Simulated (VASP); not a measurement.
# ScZn (Pm-3m) in VASP: elastic constants with PBEsol

Aim: the elastic constants of ScZn with PBEsol.

Program: VASP 6.6.1. These are calculated values, not measurements. Logs are shortened: lines on timing, memory, paths and dates and some standing lists are left out, and cuts for length are marked.

### Step 1. The cell of the first run

Symmetry: Pm-3m, No. 221, cubic system. Conventional cell: a = 3.196 Å, b = 3.196 Å, c = 3.196 Å, α = 90.00°, β = 90.00°, γ = 90.00°. Within 3.6 Å of Sc (site symmetry m-3m) lie 8 Zn at 2.77 Å and 6 Sc at 3.20 Å. Zn (site symmetry m-3m) has 8 Sc at 2.77 Å and 6 Zn at 3.20 Å within 3.6 Å.

### Step 2. Elastic constants, PBEsol

INCAR

```
SYSTEM = ScZn
PREC = Accurate
ENCUT = 600
EDIFF = 1E-8
ISMEAR = -1
SIGMA = 0.1
LREAL = .False.
LASPH = .True.
NELM = 80
ALGO = Normal
ISIF = 3
LWAVE = .False.
LCHARG = .True.
GGA = PS
NBANDS = 18
IBRION = 6
NFREE = 2
POTIM = 0.015
NSW = 1
```

KPOINTS

```
regular mesh
0
Gamma
  14 14 14
  0 0 0
```

POSCAR

```
ScZn
1.0
    3.1957462102      0.0000000000      0.0000000000
    0.0000000000      3.1957462102      0.0000000000
    0.0000000000      0.0000000000      3.1957462102
Sc Zn
1 1
Direct
    0.0000000000      0.0000000000      0.0000000000
    0.5000000000      0.5000000000      0.5000000000
```

Potentials or basis: VASP PAW PBE potentials, release 64 (Sc_sv, Zn).

Launch:

```bash
> cat potpaw_PBE.64/Sc_sv/POTCAR potpaw_PBE.64/Zn/POTCAR > POTCAR
> mpirun -np 1 vasp_std > vasp.out
```

OUTCAR:

```text
SYSTEM = ScZn
   PREC = Accurate
   ENCUT = 600
   EDIFF = 1E-8
   ISMEAR = -1
   LREAL = .False.
   LASPH = .True.
   NELM = 80
   ISIF = 3
   GGA = PS
   IBRION = 6
   NFREE = 2
   POTIM = 0.015
   NSW = 1

 ion  position               nearest neighbor table
   1  0.000  0.000  0.000-   2 2.77   2 2.77   2 2.77   2 2.77   2 2.77   2 2.77   2 2.77   2 2.77

   2  0.500  0.500  0.500-   1 2.77   1 2.77   1 2.77   1 2.77   1 2.77   1 2.77   1 2.77   1 2.77

  LATTYP: Found a simple cubic cell.
 ALAT       =     3.1957462102

  Lattice vectors:

 A1 = (   3.1957462102,   0.0000000000,   0.0000000000)
 A2 = (   0.0000000000,   3.1957462102,   0.0000000000)
 A3 = (   0.0000000000,   0.0000000000,   3.1957462102)

Analysis of symmetry for initial positions (statically):
=====================================================================
 Subroutine PRICEL returns:
 Original cell was already a primitive cell.

 Routine SETGRP: Setting up the symmetry group for a
 simple cubic supercell.

 Subroutine GETGRP returns: Found 48 space group operations
 (whereof 48 operations were pure point group operations)
 out of a pool of 48 trial point group operations.

The static configuration has the point symmetry O_h .

Analysis of symmetry for dynamics (positions and initial velocities):
=====================================================================
 Subroutine PRICEL returns:
 Original cell was already a primitive cell.

 Routine SETGRP: Setting up the symmetry group for a
 simple cubic supercell.

 Subroutine GETGRP returns: Found 48 space group operations
 (whereof 48 operations were pure point group operations)
 out of a pool of 48 trial point group operations.

The dynamic configuration has the point symmetry O_h .

 Subroutine INISYM returns: Found 48 space group operations
 (whereof 48 operations are pure point group operations),
 and found     1 'primitive' translations

----------------------------------------------------------------------------------------

                                     Primitive cell

  volume of cell :      32.6375

  direct lattice vectors                    reciprocal lattice vectors
     3.195746210  0.000000000  0.000000000     0.312915962  0.000000000  0.000000000
     0.000000000  3.195746210  0.000000000     0.000000000  0.312915962  0.000000000
     0.000000000  0.000000000  3.195746210     0.000000000  0.000000000  0.312915962

  length of vectors
     3.195746210  3.195746210  3.195746210     0.312915962  0.312915962  0.312915962

  position of ions in fractional coordinates (direct lattice)
     0.000000000  0.000000000  0.000000000
     0.500000000  0.500000000  0.500000000

  ion indices of the primitive-cell ions
   primitive index   ion index
                 1           1
                 2           2

----------------------------------------------------------------------------------------

 KPOINTS: regular mesh

Automatic generation of k-mesh.
 Grid dimensions read from file:
 generate k-points for:   14   14   14

 Generating k-lattice:

  Cartesian coordinates                     Fractional coordinates (reciprocal lattice)
[... 101 lines left out ...]
 number of electron      22.9999984 magnetization

 Free energy of the ion-electron system (eV)
  ---------------------------------------------------
  ext. energy  EPLUGINS =         0.00000000
  ---------------------------------------------------
  free energy    TOTEN  =        -8.89066229 eV

  energy without entropy =       -8.83146369  energy(sigma->0) =       -8.86106299

------------------------ aborting loop because EDIFF is reached ----------------------------------------

  FORCE on cell =-STRESS in cart. coord.  units (eV):
  Direction    XX          YY          ZZ          XY          YZ          ZX
  --------------------------------------------------------------------------------------
  -------------------------------------------------------------------------------------
  Total        2.0930340      2.0930340      2.0930340      0.0000000     -0.0000000      0.0000000
  in kB      102.7472056    102.7472056    102.7472056      0.0000000     -0.0000000      0.0000000
  external PRESSURE =     102.7472056 kB  Pullay stress =       0.0000000 kB
[... 89 lines left out ...]
  FREE ENERGIE OF THE ION-ELECTRON SYSTEM (eV)
  ---------------------------------------------------
  free  energy   TOTEN  =        -8.8555141462 eV

  energy  without entropy=       -8.7960880447  energy(sigma->0) =       -8.82580110

[... ionic steps 4 to 14 ...]

--------------------------------------- Ionic step       15  -------------------------------------------

 number of electron      22.9999985 magnetization

------------------------ aborting loop because EDIFF is reached ----------------------------------------
[... 67 lines left out ...]
--------------------------------------- Ionic step       17  -------------------------------------------

 number of electron      22.9999991 magnetization

 Free energy of the ion-electron system (eV)
  ---------------------------------------------------
  ext. energy  EPLUGINS =         0.00000000
  ---------------------------------------------------
  free energy    TOTEN  =        -8.89003958 eV

  energy without entropy =       -8.83083954  energy(sigma->0) =       -8.86043956

 E-fermi :   4.4165     XC(G=0): -11.6142

 val. band max:        4.4116881450   @ k =   0.0000   0.1429   0.1429
 cond. band min:       4.4295770308   @ k =   0.1429   0.1429   0.0714
 fundamental gap:      0.0178888858
 Fermi energy:         4.4164667087

 k-point     1 :       0.0000    0.0000    0.0000
  band No.  band energies     occupation
      1     -44.6008      2.00000
      2     -23.2251      2.00000
      3     -23.2251      2.00000
      4     -23.2250      2.00000
      5      -3.7759      2.00000
      6      -3.0486      2.00000
[... 481 lines left out ...]
      5      -2.9307      2.00000
      6      -2.8499      2.00000
[... 10 lines left out ...]
     17      11.5491      0.00000
     18      14.8051      0.00000

 [... further k-points ...]

------------------------ aborting loop because EDIFF is reached ----------------------------------------

  FORCE on cell =-STRESS in cart. coord.  units (eV):
  Direction    XX          YY          ZZ          XY          YZ          ZX
  --------------------------------------------------------------------------------------
  -------------------------------------------------------------------------------------
  Total        2.0924302      2.0946278      2.0946278      0.0000000      0.0000000      0.0000000
  in kB      102.7175628    102.8254458    102.8254458      0.0000000      0.0000000      0.0000000
  external PRESSURE =     102.7894848 kB  Pullay stress =       0.0000000 kB
[... 17 lines left out ...]
  FREE ENERGIE OF THE ION-ELECTRON SYSTEM (eV)
  ---------------------------------------------------
  free  energy   TOTEN  =        -8.8900395772 eV

  energy  without entropy=       -8.8308395389  energy(sigma->0) =       -8.86043956

 INTERNAL STRAIN TENSORS FROM STRAINED CELLS
 ============================================

 INTERNAL STRAIN TENSOR FOR ION    1 for displacements in x,y,z  (eV/Angst):
          X           Y           Z          XY          YZ          ZX
  --------------------------------------------------------------------------------
  x     0.00000     0.00000     0.00000     0.00000     0.00000     0.00000
  y     0.00000     0.00000     0.00000     0.00000     0.00000     0.00000
  z     0.00000     0.00000     0.00000     0.00000     0.00000     0.00000

 INTERNAL STRAIN TENSORS FROM DISPLACED ATOMS
 ============================================

 INTERNAL STRAIN TENSOR FOR ION    1 for displacements in x,y,z  (eV/Angst):
          X           Y           Z          XY          YZ          ZX
  --------------------------------------------------------------------------------
  x     0.00000     0.00000     0.00000     0.00000     0.00000     0.00000
  y     0.00000     0.00000     0.00000     0.00000     0.00000     0.00000
  z     0.00000     0.00000     0.00000     0.00000     0.00000     0.00000

 INTERNAL STRAIN TENSOR FOR ION    2 for displacements in x,y,z  (eV/Angst):
          X           Y           Z          XY          YZ          ZX
  --------------------------------------------------------------------------------
  x     0.00000     0.00000     0.00000     0.00000     0.00000     0.00000
  y     0.00000     0.00000     0.00000     0.00000     0.00000     0.00000
  z     0.00000     0.00000     0.00000     0.00000     0.00000     0.00000

 Eigenvectors and eigenvalues of the dynamical matrix
 ----------------------------------------------------

   1 f  =    7.161697 THz    44.998270 2PiTHz  238.888500 cm-1    29.618386 meV
             X         Y         Z           dx          dy          dz
      0.000000  0.000000  0.000000     0.633544   -0.438721    0.000000
      1.597873  1.597873  1.597873    -0.523936    0.362818   -0.000000
[... 21 lines left out ...]
   6 f/i=    0.009211 THz     0.057875 2PiTHz    0.307250 cm-1     0.038094 meV
             X         Y         Z           dx          dy          dz
      0.000000  0.000000  0.000000    -0.025218    0.172448    0.613002
      1.597873  1.597873  1.597873    -0.030494    0.208525    0.741243

--------------------------------------------------------------------------------------------------------

 ELASTIC MODULI CONTR FROM IONIC RELAXATION (kBar)
 Direction    XX          YY          ZZ          XY          YZ          ZX
 --------------------------------------------------------------------------------
 XX           0.0000      0.0000      0.0000      0.0000      0.0000      0.0000
 YY           0.0000      0.0000      0.0000      0.0000      0.0000      0.0000
 ZZ           0.0000      0.0000      0.0000      0.0000      0.0000      0.0000
 XY           0.0000      0.0000      0.0000      0.0000      0.0000      0.0000
 YZ           0.0000      0.0000      0.0000      0.0000      0.0000      0.0000
 ZX           0.0000      0.0000      0.0000      0.0000      0.0000      0.0000
 --------------------------------------------------------------------------------

 TOTAL ELASTIC MODULI (kBar)
 Direction    XX          YY          ZZ          XY          YZ          ZX
 --------------------------------------------------------------------------------
 XX        1496.6848    955.7142    955.7142      0.0000      0.0000      0.0000
 YY         955.7142   1496.6848    955.7142     -0.0000      0.0000      0.0000
 ZZ         955.7142    955.7142   1496.6848      0.0000     -0.0000     -0.0000
 XY           0.0000     -0.0000      0.0000    939.1341      0.0000      0.0000
 YZ           0.0000      0.0000     -0.0000      0.0000    939.1341      0.0000
 ZX           0.0000      0.0000     -0.0000      0.0000      0.0000    939.1341
 --------------------------------------------------------------------------------
```

It took 52 min on 1 thread of Intel Xeon 8259CL, shared host; peak memory 0.98 GiB.

Results:

```yaml
Elastic_constants_C11_C12_C44: 160, 106, 94 GPa
Voigt_bulk_modulus: 124 GPa
Highest_phonon_frequency_at_Γ: 239 cm⁻¹
```

Phonon frequencies in cm⁻¹ (negative: imaginary):
```csv
q point,frequencies
"(0.000, 0.000, 0.000)",0 0 0 239 239 239
```

Elastic tensor in Voigt notation (GPa, in the Cartesian axes of the cell as first typed):
```
160 106 106   0   0   0
106 160 106   0   0   0
106 106 160   0   0   0
  0   0   0  94   0   0
  0   0   0   0  94   0
  0   0   0   0   0  94
```

Clamped-ion elastic tensor (GPa):
```
160 106 106   0   0   0
106 160 106   0   0   0
106 106 160   0   0   0
  0   0   0  94   0   0
  0   0   0   0  94   0
  0   0   0   0   0  94
```

Note on the elastic constants: the cell is under a pressure of 10.3 GPa, the mean of the first three numbers on OUTCAR's first "in kB" line. By convention, VASP's IBRION = 6 tables give the curvature of the energy in logarithmic strain, while the moduli and stability follow from the slopes of stress against strain. In a stressed cell the two differ by the pressure in the nine constants of the upper-left block (C11, C12, …, C33). So 10.3 GPa was added to those nine, and the others, such as C44, are unchanged. That makes C11 160 GPa in place of 150, and the Voigt bulk modulus 124 GPa in place of 114. The table in the OUTCAR excerpt is as VASP printed it.

Caveat: the cell is under stress, which shifts elastic constants; the PAW data sets were made with another functional, which shifts forces and pressure a little.
